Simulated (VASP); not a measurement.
**Na2S: vacancies and antisites compared**

Aim: formation energies of the vacancies and antisites of Na2S, in the two limits of its composition. The start is a cell from a database of measured crystal structures.

Program: VASP 6.6.1. Level of theory: PBE; plane waves and PAW (S, Na), in the first sound run; inputs show where later runs differ. Results are calculated unless marked as measured.

The database entry behind the starting cell differs from later determinations by our own check (about 0.15 % long), so it need not match the best structure at ambient conditions.

### Step 1. The host crystal

It takes space group Fm-3m (No. 225, cubic). Conventional cell: a = 6.547 Å, b = 6.547 Å, c = 6.547 Å, α = 90.00°, β = 90.00°, γ = 90.00°. S has 8 Na at 2.83 Å nearest. Na has 4 S at 2.83 Å nearest. Farther neighbours and most contacts between anions are not listed.

Coordinates:

```cif
data_structure
_symmetry_space_group_name_H-M 'P 1'
_symmetry_Int_Tables_number 1
_cell_length_a 4.6294
_cell_length_b 4.6294
_cell_length_c 4.6294
_cell_angle_alpha 60.000
_cell_angle_beta 60.000
_cell_angle_gamma 60.000
_cell_volume 70.16
loop_
_atom_site_label
_atom_site_type_symbol
_atom_site_fract_x
_atom_site_fract_y
_atom_site_fract_z
_atom_site_occupancy
S1 S 0.00000 0.00000 0.00000 1
Na2 Na 0.75000 0.75000 0.75000 1
Na3 Na 0.25000 0.25000 0.25000 1
```

### Step 2. The host at zero pressure

First cell and atoms are relaxed at a raised cutoff, so that later runs start from this functional's own cell.

File INCAR:

```
SYSTEM = Na2S
PREC = Accurate
ENCUT = 350
EDIFF = 1E-06
NELM = 120
ISMEAR = 0
SIGMA = 0.05
LREAL = .FALSE.
ALGO = Normal
GGA = PE
NBANDS = 10
LORBIT = 11
LWAVE = .FALSE.
LCHARG = .FALSE.
KPAR = 8
IBRION = 2
NSW = 40
ISIF = 3
EDIFFG = -0.02
POTIM = 0.4
```

File POSCAR:

```
Na2S
1.0
    0.0000000000      3.2735000000      3.2735000000
    3.2735000000      0.0000000000      3.2735000000
    3.2735000000      3.2735000000      0.0000000000
S Na
1 2
Direct
    0.0000000000      0.0000000000      0.0000000000
    0.7500000000      0.7500000000      0.7500000000
    0.2500000000      0.2500000000      0.2500000000
```

File KPOINTS:

```
Automatic mesh
0
Gamma
5 5 5
0 0 0
```

PAW data sets: S and Na (PBE family, release 64).

Launch:

```bash
> mpirun -np 8 vasp_std
```

Output:

```text
[banner, memory and clock lines left out]
running    8 mpi-ranks, on    1 nodes
 distrk:  each k-point on    1 cores,    8 groups
 distr:  one band on    1 cores,    1 groups

 POSCAR found type information on POSCAR S Na
 POSCAR found :  2 types and       3 ions
|                                                                             |
|           W    W    AA    RRRRR   N    N  II  N    N   GGGG   !!!           |
|           W    W   A  A   R    R  NN   N  II  NN   N  G    G  !!!           |
|           W    W  A    A  R    R  N N  N  II  N N  N  G       !!!           |
|           W WW W  AAAAAA  RRRRR   N  N N  II  N  N N  G  GGG   !            |
|           WW  WW  A    A  R   R   N   NN  II  N   NN  G    G                |
|           W    W  A    A  R    R  N    N  II  N    N   GGGG   !!!           |
|                                                                             |
|     For optimal performance we recommend to set                             |
|       NCORE = 2 up to number-of-cores-per-socket                            |
|     NCORE specifies how many cores store one orbital (NPAR=cpu/NCORE).      |
|     This setting can greatly improve the performance of VASP for DFT.       |
|     The default, NCORE=1 might be grossly inefficient on modern             |
|     multi-core architectures or massively parallel machines. Do your        |
|     Unfortunately you need to use the default for GW and RPA                |
|     calculations (for HF NCORE is supported but not extensively tested      |
|     yet).                                                                   |
|                                                                             |

 LDA part: xc-table for (Slater+PW92), standard interpolation
 POSCAR, INCAR and KPOINTS ok, starting setup
 FFT: planning ... GRIDC
 FFT: planning ... GRID_SOFT
 FFT: planning ... GRID
 WAVECAR not read
 entering main loop
       N       E                     dE             d eps       ncg     rms          rms(c)
DAV:   1     0.199677096829E+02    0.19968E+02   -0.19302E+03   200   0.410E+02
DAV:   2    -0.815136141944E+01   -0.28119E+02   -0.26528E+02   282   0.778E+01
DAV:   3    -0.108288271451E+02   -0.26775E+01   -0.26711E+01   234   0.274E+01
DAV:   4    -0.108820181996E+02   -0.53191E-01   -0.53183E-01   234   0.463E+00
DAV:   5    -0.108833847837E+02   -0.13666E-02   -0.13665E-02   262   0.708E-01    0.367E+00
DAV:   6    -0.100770969077E+02    0.80629E+00   -0.24387E+00   222   0.552E+00    0.279E+00
DAV:   7    -0.100225831893E+02    0.54514E-01   -0.31318E-01   258   0.217E+00    0.210E+00
DAV:   8    -0.100321457651E+02   -0.95626E-02   -0.32200E-02   206   0.121E+00    0.115E+00
DAV:   9    -0.100311127080E+02    0.10331E-02   -0.10935E-03   216   0.176E-01    0.829E-01
DAV:  10    -0.100319822563E+02   -0.86955E-03   -0.70937E-03   206   0.343E-01    0.373E-01
DAV:  11    -0.100318808059E+02    0.10145E-03   -0.43854E-04   238   0.841E-02    0.231E-01
DAV:  12    -0.100318600702E+02    0.20736E-04   -0.25708E-04   218   0.731E-02    0.630E-02
DAV:  13    -0.100318604910E+02   -0.42079E-06   -0.65422E-06   206   0.172E-02
   1 F= -.10031860E+02 E0= -.10031860E+02  d E =-.100319E+02
 curvature:   0.00 expect dE= 0.000E+00 dE for cont linesearch  0.000E+00
 trial: gam= 0.00000 g(F)=  0.242E-45 g(S)=  0.138E-03 ort = 0.000E+00 (trialstep = 0.100E+01)
 search vector abs. value=  0.138E-03
 reached required accuracy - stopping structural energy minimisation
```

Wall time 3.6 s (8 MPI ranks of AMD EPYC 7R43, shared host); peak memory 0.93 GiB.

The logs omit lines about the potential files and the build; timing stands in the text.

OUTCAR, selected parts (step 2):

```text
ion  position               nearest neighbor table
   1  0.000  0.000  0.000-   2 2.83   2 2.83   2 2.83   3 2.83   3 2.83   3 2.83   3 2.83   2 2.83

  LATTYP: Found a face centered cubic cell.
 ALAT       =     6.5470000000

 Subroutine GETGRP returns: Found 48 space group operations
 (whereof 48 operations were pure point group operations)

The static configuration has the point symmetry O_h .

 Found     10 irreducible k-points:

   k-points           NKPTS =     10   k-points in BZ     NKDIM =     10   number of bands    NBANDS=     10

   dimension x,y,z NGX =    28 NGY =   28 NGZ =   28
   dimension x,y,z NGXF=    56 NGYF=   56 NGZF=   56

   ENCUT  =  350.0 eV  25.72 Ry    5.07 a.u.   7.06  7.06  7.06*2*pi/ulx,y,z

   NELECT =       8.0000    total number of electrons

 k-points in reciprocal lattice and weights: Automatic mesh
   0.00000000  0.00000000  0.00000000       0.008
   0.20000000  0.00000000  0.00000000       0.064
   0.40000000  0.00000000  0.00000000       0.064
   0.20000000  0.20000000  0.00000000       0.048
   0.40000000  0.20000000  0.00000000       0.192
  -0.40000000  0.20000000  0.00000000       0.192
  -0.20000000  0.20000000  0.00000000       0.096
   0.40000000  0.40000000  0.00000000       0.048
  -0.40000000  0.40000000  0.00000000       0.096
  -0.40000000  0.40000000  0.20000000       0.192

 average (electrostatic) potential at core
       1 -88.4222       2 -41.4011       3 -41.4011

 E-fermi :   0.6654

 k-point     1 :       0.0000    0.0000    0.0000
  band No.  band energies     occupation
      1      -9.6936      2.00000
      2       0.4415      2.00000
      3       0.4415      2.00000
      4       0.4415      2.00000
      5       2.9102      0.00000
      6       8.1456      0.00000
      7       8.1456      0.00000
      8       8.1456      0.00000
      9       9.7895      0.00000
    ...

 k-point     2 :       0.2000    0.0000    0.0000
  band No.  band energies     occupation
      1      -9.6191      2.00000
      2      -0.3158      2.00000
      3       0.3921      2.00000
      4       0.3921      2.00000
      5       3.9105      0.00000
      6       7.6577      0.00000
      7       8.2041      0.00000
      8       8.2041      0.00000
      9       9.3518      0.00000
    ...

 k-point     3 :       0.4000    0.0000    0.0000
  band No.  band energies     occupation
      1      -9.4926      2.00000
      2      -1.0991      2.00000
      3       0.3166      2.00000
      4       0.3166      2.00000
      5       5.0470      0.00000
      6       6.9910      0.00000
      7       7.6623      0.00000
      8       7.6623      0.00000
      9      10.8029      0.00000
    ...

  Total       -0.0597225     -0.0597225     -0.0597225      0.0000000      0.0000000      0.0000000
  in kB       -1.3638970     -1.3638970     -1.3638970      0.0000000      0.0000000      0.0000000
  external PRESSURE =      -1.3638970 kB  Pullay stress =       0.0000000 kB

  energy-cutoff  :      350.00
  volume of cell :       70.16
      direct lattice vectors                 reciprocal lattice vectors
     0.000000000  3.273500000  3.273500000    -0.152741714  0.152741714  0.152741714
     3.273500000  0.000000000  3.273500000     0.152741714 -0.152741714  0.152741714
     3.273500000  3.273500000  0.000000000     0.152741714  0.152741714 -0.152741714

 POSITION                                       TOTAL-FORCE (eV/Angst)
 -----------------------------------------------------------------------------------
      0.00000      0.00000      0.00000         0.000000      0.000000     -0.000000
      4.91025      4.91025      4.91025         0.000000      0.000000     -0.000000
      1.63675      1.63675      1.63675        -0.000000     -0.000000      0.000000
 -----------------------------------------------------------------------------------
    total drift:                               -0.000000     -0.000000      0.000000

  FREE ENERGIE OF THE ION-ELECTRON SYSTEM (eV)
  ---------------------------------------------------
  free  energy   TOTEN  =       -10.0318604910 eV

  energy  without entropy=      -10.0318604910  energy(sigma->0) =      -10.03186049

 reached required accuracy - stopping structural energy minimisation

 total charge
# of ion       s       p       d       tot
------------------------------------------
    1        1.310   2.430   0.000   3.739
    2        0.065   0.045   0.000   0.111
    3        0.065   0.045   0.000   0.111
--------------------------------------------------
tot          1.441   2.520   0.000   3.961

[... 3 further parts left out ...]
```

CONTCAR:

```
Na2S
   1.00000000000000
     0.0000000000000000    3.2734999999999999    3.2734999999999999
     3.2734999999999999    0.0000000000000000    3.2734999999999999
     3.2734999999999999    3.2734999999999999    0.0000000000000000
  S               Na
     1     2
Direct
     0.0000000000000000    0.0000000000000000    0.0000000000000000
     0.7500000000000000    0.7500000000000000    0.7500000000000000
     0.2500000000000000    0.2500000000000000    0.2500000000000000
```

The gap is read on the k-mesh alone, so it is an upper bound where the band edges lie off the mesh. The data set Na keeps the semicore shell frozen, which is cheaper and a little less accurate. The run keeps the 48 symmetry operations of its start, so it cannot find a distortion of lower symmetry.

Little changed from the start: no atom moved by 0.005 Å and no cell edge by 0.1 %.

Numbers from this step:

```yaml
electronic_cycles: 13
electrons: 8
free_energy_toten: -10.03 eV
fermi_energy: 0.6654 eV
labelled_metallic_from_the_levels_on_this_mesh: no
gap_on_the_k_mesh: 2.469 eV
least_direct_gap_on_the_k_mesh: 2.469 eV
```

The start already met the threshold, so nothing moved.

(Continued in part 2 of 14.)

[Lines on the potential files, build, host, timing and source positions are cut from VASP's logs without a mark.]

[Logs are printed without paths, hosts, clocks, repeated set-up lines and the standing remarks that a program may print on its own settings, such as how far it seeks lower states.]

[Hosts, paths, dates, database ids (printed as entryN), source tags and the programs' standing remarks are cut or masked in the printed files.]

[In band tables of VASP the shares of atoms and orbitals are scaled to a sum of 1 inside the atoms' spheres.]

[Runs that stopped without an error message from VASP are left out.]
